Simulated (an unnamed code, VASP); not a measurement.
# Cross-check of Al50SO74 (partly crystallised Al2O3) between VASP and the unnamed code

Wanted: the spread between two codes on one cell, functional and k mesh. Of the first pair: The structure shown is the start of the unnamed-code relaxation below; VASP solves that cell, so the two are compared at the walk's first step.

Calculated with the unnamed code; plane waves, with VASP 6.6.1 beside it; PBE.

### 1. The structure

The cell holds 125 atoms: 50 Al, 74 O and 1 S. Its edges and angles: a = 11.154 Å, b = 11.154 Å, c = 11.154 Å, α = 90.0°, β = 90.0°, γ = 90.0°. It derives from Al2O3 (partly crystallised Al2O3). As first built, before any earlier steps moved the atoms or strained the cell (in the runner's words): 125 atoms (50 Al, 75 O) placed at random at 3.05 g/cm^3, melted at 4500 K for 20 ps at fixed volume with the Morse and Coulomb pair potential with partial charges (Pedone, Malavasi, Menziani, Cormack and Segre, J. Phys. Chem. B 110, 11780 (2006)). Quenched from 4500 K to 300 K at 10 K/ps and fixed volume, held 5 ps. Nearest the centre at fractional (0.129, 0.102, 0.884): S125 at 0.00 Å, Al33 at 1.77 Å, Al30 at 1.81 Å, Al10 at 1.84 Å, O124 at 2.59 Å, O67 at 2.66 Å, O110 at 2.78 Å, O107 at 2.80 Å.

### 2. The unnamed code: relaxation, PBE

The unnamed code runs on its default PAW (the set named soft_2) files.

The two programs are compared at the cell with which this relaxation starts, whose forces are those of its first step.

Contents of input.yaml:

```yaml
crystal:
  lattice:
    - [11.1542, 0.0, 0.0]
    - [0.0, 11.1542, 0.0]
    - [0.0, 0.0, 11.1542]
  atoms:
    - { symbol: Al, position: [0.8995, 0.10888, 0.5628] }
    - { symbol: Al, position: [0.89552, 0.94146, 0.76363] }
[... 2 atom lines left out ...]
    - { symbol: Al, position: [0.81052, 0.21537, 0.84582] }
    - { symbol: Al, position: [0.17271, 0.45067, 0.08639] }
[... 3 atom lines left out ...]
    - { symbol: Al, position: [0.13844, 0.9379, 0.89853], spin: 0.6 }
    - { symbol: Al, position: [0.20063, 0.3859, 0.79678] }
    - { symbol: Al, position: [0.27392, 0.10726, 0.51477] }
[... 1 atom line left out ...]
    - { symbol: Al, position: [0.42632, 0.35875, 0.95395] }
    - { symbol: Al, position: [0.37423, 0.12979, 0.21355] }
[... 11 atom lines left out ...]
    - { symbol: Al, position: [0.96166, 0.29011, 0.13332] }
[... 2 atom lines left out ...]
    - { symbol: Al, position: [0.10287, 0.12148, 0.72562], spin: 0.6 }
[... 1 atom line left out ...]
    - { symbol: Al, position: [0.84951, 0.03033, 0.03594] }
    - { symbol: Al, position: [0.21998, 0.19401, 0.97633], spin: 0.6 }
[... 2 atom lines left out ...]
    - { symbol: Al, position: [0.35856, 0.95028, 0.0429] }
    - { symbol: Al, position: [0.97936, 0.36833, 0.63616] }
    - { symbol: Al, position: [0.08969, 0.04874, 0.17958] }
[... 1 atom line left out ...]
    - { symbol: Al, position: [0.94121, 0.76363, 0.96932] }
[... 2 atom lines left out ...]
    - { symbol: Al, position: [0.09656, 0.92937, 0.56225] }
[... 2 atom lines left out ...]
    - { symbol: Al, position: [0.17003, 0.77312, 0.10299] }
    - { symbol: Al, position: [0.3843, 0.00564, 0.75977] }
[... 6 atom lines left out ...]
    - { symbol: O, position: [0.89217, 0.74671, 0.78738] }
[... 6 atom lines left out ...]
    - { symbol: O, position: [0.17083, 0.50202, 0.90242] }
    - { symbol: O, position: [0.30099, 0.29044, 0.87458] }
[... 1 atom line left out ...]
    - { symbol: O, position: [0.50703, 0.1048, 0.8002] }
[... 2 atom lines left out ...]
    - { symbol: O, position: [0.30685, 0.94424, 0.88378] }
[... 1 atom line left out ...]
    - { symbol: O, position: [0.87482, 0.9466, 0.59793] }
[... 3 atom lines left out ...]
    - { symbol: O, position: [0.93717, 0.93234, 0.93193] }
    - { symbol: O, position: [0.06514, 0.09027, 0.56379] }
[... 4 atom lines left out ...]
    - { symbol: O, position: [0.20398, 0.13398, 0.25347] }
[... 2 atom lines left out ...]
    - { symbol: O, position: [0.00102, 0.96176, 0.27653] }
[... 3 atom lines left out ...]
    - { symbol: O, position: [0.96559, 0.12354, 0.10046] }
    - { symbol: O, position: [0.74129, 0.10746, 0.9466] }
[... 5 atom lines left out ...]
    - { symbol: O, position: [0.27148, 0.087, 0.67608] }
    - { symbol: O, position: [0.27177, 0.456, 0.66981] }
[... 3 atom lines left out ...]
    - { symbol: O, position: [0.52621, 0.97614, 0.02777] }
    - { symbol: O, position: [0.87634, 0.32726, 0.94095] }
[... 1 atom line left out ...]
    - { symbol: O, position: [0.33425, 0.11683, 0.05508] }
[... 1 atom line left out ...]
    - { symbol: O, position: [0.11589, 0.76892, 0.92995] }
    - { symbol: O, position: [0.13171, 0.29196, 0.06179] }
[... 2 atom lines left out ...]
    - { symbol: O, position: [0.0909, 0.29184, 0.72365] }
[... 2 atom lines left out ...]
    - { symbol: O, position: [0.1616, 0.94308, 0.07364] }
    - { symbol: O, position: [0.9086, 0.11551, 0.74701] }
[... 8 atom lines left out ...]
    - { symbol: O, position: [0.04409, 0.4759, 0.5305] }
[... 3 atom lines left out ...]
    - { symbol: O, position: [0.57963, 0.70587, 0.80142] }
    - { symbol: O, position: [0.07591, 0.93399, 0.73327] }
magnetization:
  spin_polarized: true
kpoints:
  mp_grid: { grid: [1, 1, 1] }
hamiltonian:
  xc: pbe
scf:
  occupations: { method: fermi_dirac, width: 0.025 }
  lower_state_search: "off"
output:
  forces: true
  eigenvalues: true
relax:
  f_tol: 0.05
  max_steps: 90
```

Started as:

```bash
$ dft run input.yaml --threads 4 --pin off --max-ram 8192MiB --backend cpu --events-out ev --progress --plain --runs-dir out
```

Numbers of over 12 decimals in the logs are rounded to 6 here.

The program printed:

```text
Engine: dft, x86_64-unknown-linux-gnu
Pseudopotentials: kind: paw
Pseudopotential: Al, paw, valence charge 3, recommended cutoff 420 eV (normal), Al.paw
Pseudopotential: O, paw, valence charge 6, recommended cutoff 420 eV (normal), O.paw
Pseudopotential: S, paw, valence charge 6, recommended cutoff 420 eV (normal), S.paw
Functional definition: PBE
  parameter kappa = 0.804
  parameter beta = 0.066725
  exchange = pbe_x(kappa = kappa, mu = beta*pi^2/3)
  correlation = pbe_c(beta = beta)
Crystal: 125 atoms, lattice volume = 1387.763 Å³
Basis set: ecut = 420 eV, 27201 PW (Γ), exchange–correlation on 150×150×150 points (8 copies of the dense FFT grid, shifted against one another)
Bands: 427, of which v1, the nominal top of the filled ones, is band 300 counted from 1 (299 counted from 0)
Symmetry: 1 space group operations
Space group: P1 (ITA 1), of the structure as read, at distance tolerance 1.1e-4 Å
Magnetic group: BNS 1.1 (UNI 1), of the structure as read, at distance tolerance 1.1e-4 Å
k-points: 1
Non-local potential: Al, projectors of the file, l = 0: 2, l = 1: 2, l = 2: 1
Non-local potential: O, projectors of the file, l = 0: 2, l = 1: 2, l = 2: 1
Non-local potential: S, projectors of the file, l = 0: 2, l = 1: 2, l = 2: 2
PAW form: soft (Blöchl's): semilocal exchange-correlation on the pseudo side does not see the compensation charge
PAW one-centre angular grid: Al, 110 points (default); XC on 64 Gauss nodes
PAW one-centre angular grid: O, 110 points (default); XC on 64 Gauss nodes
PAW one-centre angular grid: S, 110 points (default); XC on 64 Gauss nodes
Initial density: superposition of atomic densities (chi_scale 0.1, normalization cell, long waves kept (reshape's long-wave potential 0.30 eV rms))
Starting moments: Σ|m| = 2.4 μB on 4 of 125 sites
Initial wavefunctions: pseudopotential atomic-orbital guess
Functional: x = pbe(κ = 0.804, μ = 0.219515), c = pbe(β = 0.066725)
SCF iter   1: F=—  HF=-69993.110623 eV  |F-HF|=—  |Δ(HF+E_count)|=         —  Δρ=6.02e-2 (↑5.94e-2 ↓6.02e-2)  dr2=2.12e2  dr2_m=2.02e-1  M=0.000 μB ∫|m|=0.315 μB  β_m=0.30  ethr=3.10e-3  ⟨swp⟩=6.0  Hψ=3713  notcnv=0  defer=115
preconditioner: auto → Resta (q_TF=auto, 2.372 Å⁻¹)  ε∞=3.2  [insulator: Δε(μ)=5.170 eV  Ē_g=16.576 eV  σ=0.025 eV  W_gap=1.00  n_scr=304 (ndim 8)  ℏωp=24.4 eV  f_vac=0.011  D(μ)=0.00/eV (n_scr^D=0)  ε∞_Penn≈3.2]
spin=Collinear: Resta preconditioning applied to the charge; magnetization (m = ρ↑ − ρ↓) channel mixes plain (no charge-response kernel on spin).
SCF iter   2: F=—  HF=-69945.222069 eV  |F-HF|=—  |Δ(HF+E_count)|=    4.79e1  Δρ=2.75e-2 (↑2.67e-2 ↓2.75e-2)  dr2=4.84e1  dr2_m=9.79e-2  M=0.000 μB ∫|m|=0.276 μB  β_m=0.30  ethr=3.10e-3  ⟨swp⟩=2.5  Hψ=1598  notcnv=0  defer=239
SCF iter   3: F=—  HF=-69934.375122 eV  |F-HF|=—  |Δ(HF+E_count)|=    1.08e1  Δρ=1.61e-2 (↑1.57e-2 ↓1.61e-2)  dr2=7.98e0  dr2_m=4.86e-2  M=0.000 μB ∫|m|=0.242 μB  β_m=0.30  ethr=3.10e-3  ⟨swp⟩=3.5  Hψ=1734  notcnv=0  defer=239
SCF iter   4: F=—  HF=-69933.588890 eV  |F-HF|=—  |Δ(HF+E_count)|=   7.86e-1  Δρ=3.20e-3 (↑3.20e-3 ↓2.79e-3)  dr2=2.88e-1  dr2_m=2.40e-2  M=0.000 μB ∫|m|=0.165 μB  β_m=0.30  ethr=1.33e-3  ⟨swp⟩=2.5  Hψ=1454  notcnv=0  defer=238
SCF iter   5: F=—  HF=-69933.687056 eV  |F-HF|=—  |Δ(HF+E_count)|=   9.82e-2  Δρ=2.04e-3 (↑2.04e-3 ↓1.64e-3)  dr2=1.12e-1  dr2_m=1.23e-2  M=0.000 μB ∫|m|=0.128 μB  β_m=0.30  ethr=4.80e-5  ⟨swp⟩=2.0  Hψ=1000  notcnv=0  defer=238
SCF iter   6: F=—  HF=-69933.756596 eV  |F-HF|=—  |Δ(HF+E_count)|=   6.95e-2  Δρ=9.33e-4 (↑9.33e-4 ↓8.92e-4)  dr2=1.32e-2  dr2_m=6.32e-3  M=0.000 μB ∫|m|=0.098 μB  β_m=0.30  ethr=1.87e-5  ⟨swp⟩=3.0  Hψ=1092  notcnv=0  defer=238
Mixer restart at iter 6: flushing history
spin-set hold released at iteration 6 (site moments contracting): the magnetisation degrees of freedom join the quasi-Newton model from the next iteration; the mixer history was flushed
SCF iter   7: F=—  HF=-69933.766171 eV  |F-HF|=—  |Δ(HF+E_count)|=   9.58e-3  Δρ=6.69e-4 (↑6.69e-4 ↓6.42e-4)  dr2=7.70e-3  dr2_m=3.31e-3  M=0.000 μB ∫|m|=0.077 μB  β_m=0.65  ethr=2.19e-6  ⟨swp⟩=1.0  Hψ=854  notcnv=0  defer=238
SCF iter   8: F=—  HF=-69933.784192 eV  |F-HF|=—  |Δ(HF+E_count)|=   1.80e-2  Δρ=1.93e-4 (↑1.93e-4 ↓1.84e-4)  dr2=1.66e-3  dr2_m=7.47e-5  M=0.000 μB ∫|m|=0.016 μB  β_m=0.62  ethr=1.28e-6  ⟨swp⟩=2.5  Hψ=1225  notcnv=0  defer=238
SCF iter   9: F=—  HF=-69933.785162 eV  |F-HF|=—  |Δ(HF+E_count)|=   9.70e-4  Δρ=6.63e-5 (↑6.63e-5 ↓6.41e-5)  dr2=1.89e-4  dr2_m=3.23e-5  M=0.000 μB ∫|m|=0.004 μB  β_m=0.81  ethr=2.76e-7  ⟨swp⟩=2.0  Hψ=1096  notcnv=0  defer=238
SCF iter  10: F=—  HF=-69933.785411 eV  |F-HF|=—  |Δ(HF+E_count)|=   2.49e-4  Δρ=3.41e-5 (↑3.40e-5 ↓3.41e-5)  dr2=4.89e-5  dr2_m=4.33e-7  M=0.000 μB ∫|m|=0.001 μB  β_m=0.68  ethr=3.15e-8  ⟨swp⟩=2.0  Hψ=1115  notcnv=0  defer=238
[...]
- { symbol: Al, position: [0.951597, 0.594060, 0.148062] }
    - { symbol: Al, position: [0.694320, 0.517624, 0.301965] }
    - { symbol: Al, position: [0.933326, 0.551187, 0.434935] }
    - { symbol: Al, position: [0.207764, 0.604884, 0.293108] }
    - { symbol: Al, position: [0.449874, 0.699704, 0.137216] }
    - { symbol: Al, position: [0.407000, 0.436130, 0.239845] }
    - { symbol: Al, position: [0.729568, 0.748368, 0.834755] }
    - { symbol: Al, position: [0.867062, 0.276296, 0.378544] }
    - { symbol: Al, position: [0.963923, 0.288351, 0.150305] }
    - { symbol: Al, position: [0.431271, 0.291096, 0.441655] }
    - { symbol: Al, position: [0.573588, 0.116281, 0.953482] }
    - { symbol: Al, position: [0.133625, 0.143617, 0.700725] }
    - { symbol: Al, position: [0.689074, 0.698917, 0.104330] }
    - { symbol: Al, position: [0.850193, 0.033905, 0.036169] }
    - { symbol: Al, position: [0.234104, 0.206249, 0.994512] }
    - { symbol: Al, position: [0.438100, 0.457031, 0.666906] }
    - { symbol: Al, position: [0.011775, 0.797734, 0.311399] }
    - { symbol: Al, position: [0.355223, 0.951472, 0.048047] }
    - { symbol: Al, position: [0.980275, 0.374237, 0.632546] }
    - { symbol: Al, position: [0.092561, 0.044714, 0.184102] }
    - { symbol: Al, position: [0.184023, 0.555284, 0.576205] }
    - { symbol: Al, position: [0.936505, 0.762969, 0.969405] }
    - { symbol: Al, position: [0.634010, 0.267599, 0.239386] }
    - { symbol: Al, position: [0.839240, 0.981006, 0.304464] }
    - { symbol: Al, position: [0.089215, 0.923618, 0.564573] }
    - { symbol: Al, position: [0.186497, 0.650267, 0.839037] }
    - { symbol: Al, position: [0.865518, 0.481209, 0.894092] }
    - { symbol: Al, position: [0.169695, 0.772615, 0.102304] }
    - { symbol: Al, position: [0.386821, 0.00512972, 0.758210] }
    - { symbol: Al, position: [0.437588, 0.610889, 0.431388] }
    - { symbol: Al, position: [0.312890, 0.867673, 0.353690] }
    - { symbol: Al, position: [0.594141, 0.968158, 0.181892] }
    - { symbol: O, position: [0.834624, 0.104719, 0.411576] }
    - { symbol: O, position: [0.819088, 0.450798, 0.387430] }
    - { symbol: O, position: [0.607979, 0.629910, 0.378584] }
    - { symbol: O, position: [0.890314, 0.745823, 0.787677] }
    - { symbol: O, position: [0.765387, 0.773751, 0.990759] }
    - { symbol: O, position: [0.383770, 0.278185, 0.274920] }
    - { symbol: O, position: [0.678707, 0.818864, 0.534095] }
    - { symbol: O, position: [0.605668, 0.249293, 0.401792] }
    - { symbol: O, position: [0.470068, 0.887852, 0.679215] }
    - { symbol: O, position: [0.356289, 0.432937, 0.078086] }
    - { symbol: O, position: [0.171167, 0.501834, 0.904572] }
    - { symbol: O, position: [0.305219, 0.294738, 0.879305] }
    - { symbol: O, position: [0.990489, 0.761420, 0.133682] }
    - { symbol: O, position: [0.506664, 0.104554, 0.800698] }
    - { symbol: O, position: [0.437976, 0.782244, 0.412445] }
    - { symbol: O, position: [0.730725, 0.563273, 0.867658] }
    - { symbol: O, position: [0.304922, 0.951861, 0.883105] }
    - { symbol: O, position: [0.215913, 0.439581, 0.269348] }
    - { symbol: O, position: [0.883452, 0.940636, 0.594116] }
    - { symbol: O, position: [0.479033, 0.463175, 0.830698] }
    - { symbol: O, position: [0.555061, 0.127165, 0.211621] }
    - { symbol: O, position: [0.465032, 0.604410, 0.602094] }
    - { symbol: O, position: [0.927905, 0.929012, 0.932262] }
    - { symbol: O, position: [0.066220, 0.089068, 0.564292] }
[...]
- { symbol: S, position: [0.087689, 0.124276, 0.891132] }
[...]
- { symbol: O, position: [0.422966, 0.109850, 0.433947] }
    - { symbol: O, position: [0.323745, 0.698773, 0.792123] }
    - { symbol: O, position: [0.046182, 0.479131, 0.526741] }
    - { symbol: O, position: [0.338067, 0.786844, 0.070243] }
    - { symbol: O, position: [0.623524, 0.955515, 0.349069] }
    - { symbol: O, position: [0.897784, 0.273199, 0.544477] }
    - { symbol: O, position: [0.576027, 0.708357, 0.803118] }
    - { symbol: O, position: [0.076747, 0.917143, 0.730871] }
```

Run time: 3.5 min. Hardware: 4 threads of Intel Xeon 6975P-C (Granite Rapids), shared host; peak memory 3.2 GiB.

Reading the cycles: dr2 is the Hartree energy of the density residual (eV), the measure of convergence; HF is the Harris–Foulkes estimate of the energy, which meets the free energy F at convergence.

### 3. VASP: single point, PBE, start cell, pair 1

The same cell, functional, mesh and smearing now go to VASP, with its own data sets.

Lines of VASP's logs that name or quote its potential files are left out.

Contents of INCAR:

```
SYSTEM = Al50SO74
PREC = Accurate
ENCUT = 520
EDIFF = 1E-06
NELM = 200
ISMEAR = -1
SIGMA = 0.025
LREAL = Auto
ALGO = Normal
GGA = PE
NBANDS = 400
ISPIN = 2
MAGMOM = -0 -0 -0 0 0 -0 0 -0 0 0 0 0 0 -0 0 0 0 -0 0 0 -0 -0 -0 0 0 0 -0 -0 0 -0 0 -0 0 -0 0 0 -0 -0 0 -0 -0 -0 -0 -0 0 -0 0 0 0 -0 -0 0 -0 -0 0 0 -0 0 -0 0 -0 0 0 0 -0 -0 -0 -0 0 0 0 0 0 0 0 -0 -0 0 -0 0 -0 0 -0 0 -0 0 -0 0 0 0 -0 0 -0 -0 0 -0 0 0 -0 0 -0 -0 -0 0 -0 0 -0 -0 0 0 -0 0 -0 -0 0 -0 -0 0 -0 0 -0 -0 0 -0 0
LORBIT = 11
LWAVE = .FALSE.
LCHARG = .FALSE.
ISIF = 2
LASPH = .TRUE.
GGA_COMPAT = .FALSE.
NCORE = 4
```

Contents of POSCAR:

```
Al50SO74
1.0
   11.1542000000      0.0000000000      0.0000000000
    0.0000000000     11.1542000000      0.0000000000
    0.0000000000      0.0000000000     11.1542000000
Al O S
50 74 1
Direct
    0.8994997400      0.1088827527      0.5628014560
    0.8955191766      0.9414570296      0.7636316365
[... 2 atom lines left out ...]
    0.8105198042      0.2153717882      0.8458159258
    0.1727062452      0.4506732890      0.0863889835
[... 3 atom lines left out ...]
    0.1384411253      0.9378978322      0.8985314949
    0.2006329454      0.3858994818      0.7967761023
    0.2739237238      0.1072600455      0.5147657385
[... 1 atom line left out ...]
    0.4263237166      0.3587527568      0.9539455990
    0.3742267487      0.1297896756      0.2135518459
[... 11 atom lines left out ...]
    0.9616556992      0.2901059691      0.1333219774
[... 2 atom lines left out ...]
    0.1028670815      0.1214789048      0.7256190493
[... 1 atom line left out ...]
    0.8495096018      0.0303293827      0.0359416184
    0.2199799179      0.1940076384      0.9763317853
[... 2 atom lines left out ...]
    0.3585555217      0.9502788187      0.0428986391
    0.9793620340      0.3683276255      0.6361639562
    0.0896881892      0.0487439709      0.1795825788
[... 1 atom line left out ...]
    0.9412060031      0.7636316365      0.9693209733
[... 2 atom lines left out ...]
    0.0965555575      0.9293718958      0.5622456115
[... 2 atom lines left out ...]
    0.1700256406      0.7731168528      0.1029925947
    0.3843036704      0.0056391314      0.7597676212
[... 6 atom lines left out ...]
    0.8921661796      0.7467142422      0.7873805383
[... 6 atom lines left out ...]
    0.1708325115      0.5020171774      0.9024224059
    0.3009897617      0.2904376827      0.8745763927
[... 1 atom line left out ...]
    0.5070287425      0.1048035717      0.8002008212
[... 2 atom lines left out ...]
    0.3068530240      0.9442362518      0.8837836869
[... 1 atom line left out ...]
    0.8748184540      0.9466030733      0.5979272382
[... 3 atom lines left out ...]
    0.9371716483      0.9323393879      0.9319269871
    0.0651413817      0.0902709293      0.5637876316
[... 4 atom lines left out ...]
    0.2039769773      0.1339764394      0.2534740277
[... 2 atom lines left out ...]
    0.0010220365      0.9617632820      0.2765326066
[... 3 atom lines left out ...]
    0.9655914364      0.1235409084      0.1004643991
    0.7412902763      0.1074572807      0.9466030733
[... 5 atom lines left out ...]
    0.2714762152      0.0869986194      0.6760771727
    0.2717720679      0.4559986373      0.6698104750
[... 3 atom lines left out ...]
    0.5262143408      0.9761435154      0.0277742913
    0.8763425436      0.3272578939      0.9409460114
[... 1 atom line left out ...]
    0.3342507755      0.1168259490      0.0550823905
[... 1 atom line left out ...]
    0.1158935648      0.7689211239      0.9299456707
    0.1317082355      0.2919617722      0.0617883846
[... 2 atom lines left out ...]
    0.0908984956      0.2918362590      0.7236466981
[... 2 atom lines left out ...]
    0.1615983217      0.9430797368      0.0736404224
    0.9085994513      0.1155080597      0.7470100949
[... 8 atom lines left out ...]
    0.3380699647      0.7882591311      0.0747162504
[... 3 atom lines left out ...]
    0.0759086263      0.9339889907      0.7332663929
    0.1289110828      0.1024367503      0.8841602266
```

Contents of KPOINTS:

```
Automatic mesh
0
Gamma
1 1 1
0 0 0
```

The projector-augmented-wave data sets are Al, O and S (PBE family, release 64).

Started as:

```bash
$ mpirun -np 16 vasp_gam
```

The program printed:

```text
[banner, memory and clock lines left out]
running   16 mpi-ranks, on    1 nodes
[...]
LDA part: xc-table for (Slater+PW92), standard interpolation
 POSCAR, INCAR and KPOINTS ok, starting setup
[...]
entering main loop
       N       E                     dE             d eps       ncg     rms          rms(c)
DAV:   1     0.494267905903E+04    0.49427E+04   -0.35026E+05  1632   0.148E+03
DAV:   2    -0.605367947769E+03   -0.55480E+04   -0.53513E+04  1984   0.350E+02
DAV:   3    -0.102694096290E+04   -0.42157E+03   -0.41838E+03  1920   0.100E+02
DAV:   4    -0.103433875798E+04   -0.73978E+01   -0.73707E+01  1920   0.147E+01
[...]
DAV:  18    -0.910839484084E+03    0.22879E-05   -0.18281E-05  1792   0.141E-02    0.103E-02
DAV:  19    -0.910839484855E+03   -0.77150E-06   -0.17492E-05  1896   0.859E-03    0.533E-03
DAV:  20    -0.910839484631E+03    0.22499E-06   -0.14505E-06  1160   0.258E-03
   1 F= -.91083948E+03 E0= -.91083948E+03  d E =-.134534E-10  mag=    -0.0000
```

From OUTCAR (step 3):

```text
 magnetization (x)
# of ion       s       p       d       tot
------------------------------------------
    1       -0.000  -0.000   0.000  -0.000
    2       -0.000  -0.000   0.000  -0.000
    3        0.000   0.000   0.000   0.000
    4       -0.000  -0.000   0.000  -0.000
    5        0.000  -0.000   0.000  -0.000
    6        0.000   0.000   0.000   0.000
    7        0.000  -0.000   0.000  -0.000
    8        0.000   0.000   0.000   0.000
    9        0.000  -0.000   0.000  -0.000
   10        0.000   0.000   0.000   0.000
   11       -0.000  -0.000   0.000  -0.000
   12        0.000   0.000   0.000   0.000
   13        0.000   0.000   0.000   0.000
[...]
--------------------------------------------------
tot          0.000  -0.000   0.000  -0.000

[... 2 further parts left out ...]
[key lines of the parts left out:]
E-fermi :   4.7918
```

The run ends at a pressure of -2.41 GPa, with forces up to 14 eV/Å.

### 4. Differences

Known differences besides the potentials themselves: the cutoff is 420 eV in the unnamed code and 520 eV in VASP (PREC = Accurate, projectors in real space). Total energies have different zeros and are not compared.

Forces on 7 of the 125 atoms, those with the largest forces and the largest differences (eV/Å; atoms numbered as in POSCAR):

| atom | unnamed code x, y, z | VASP x, y, z |
| --- | --- | --- |
| Al10 | 0.733, -10.477, 0.797 | 0.731, -10.394, 0.783 |
| Al30 | -1.812, 1.398, -11.952 | -1.781, 1.405, -11.845 |
| Al33 | 8.145, 8.082, 8.067 | 8.086, 7.991, 7.984 |
| O67 | 0.477, -0.421, 0.002 | 0.478, -0.418, 0.005 |
| O93 | 0.266, -0.080, -0.341 | 0.262, -0.089, -0.346 |
| O124 | -0.209, -0.529, -0.502 | -0.214, -0.538, -0.517 |
| S125 | -7.402, 1.636, 3.533 | -7.366, 1.641, 3.519 |

The forces differ by 13 meV/Å r.m.s., which is 1.1 % of the r.m.s. force of 1.177 eV/Å (both taken over all components). Moments aren't recorded for both runs of this pair, so they may hold unlike magnetic states.

### 5. The unnamed code: relaxation, PBE

This run makes the geometry at which the two programs are then compared.

The structure compared here is the end of the unnamed-code relaxation.

This is the run of step 2 again, met here at its other cell.

(Continued in part 2 of 2.)

[Lines on the potential files, build, host, timing and source positions are cut from VASP's logs without a mark.]

[Logs are printed without paths, hosts, clocks, repeated set-up lines and the standing remarks that a program may print on its own settings, such as how far it seeks lower states.]

[Hosts, paths, dates, database ids (printed as entryN), source tags and the programs' standing remarks are cut or masked in the printed files.]

[VASP runs that did not converge can be left out without a line of their own.]
